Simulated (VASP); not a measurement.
Runs of VASP 6.6.1 on ScZn. The structure is that of space group Pm-3m (No. 221), or close to it. The cells are those of the table. 

```tsv
cell	gap on the mesh (eV)	pressure (GPa)
a = 3.350, b = 3.317 Å, 2 atoms	none	-0.2
a = 3.350, b = 3.283 Å, 2 atoms	none	0.6
a = 3.350, b = 3.300 Å, 2 atoms	none	0.2
a = 3.350, b = 3.333 Å, 2 atoms	none	(a)
```

Alike in all rows: task single point; level r2SCAN; potentials or basis VASP PAW PBE potentials, release 64 (Sc_sv, Zn); no spin polarisation; k mesh 14 × 14 × 14; cutoff (eV) 520; smearing gaussian 0.15 eV.

Fill in the values left out.

(a) -0.6.

Caveats: the PAW data sets were made with another functional, which shifts forces and pressure a little.

A gap of «none» marks levels without a gap at the run's occupations.

Timing: 4 timed runs behind this (r2SCAN single point; inputs of 2 atoms) took 3.8 to 5.6 min of wall time each, on one MPI rank of Intel Xeon 6975P-C (Granite Rapids). The hosts were shared with other jobs, which can slow a run.
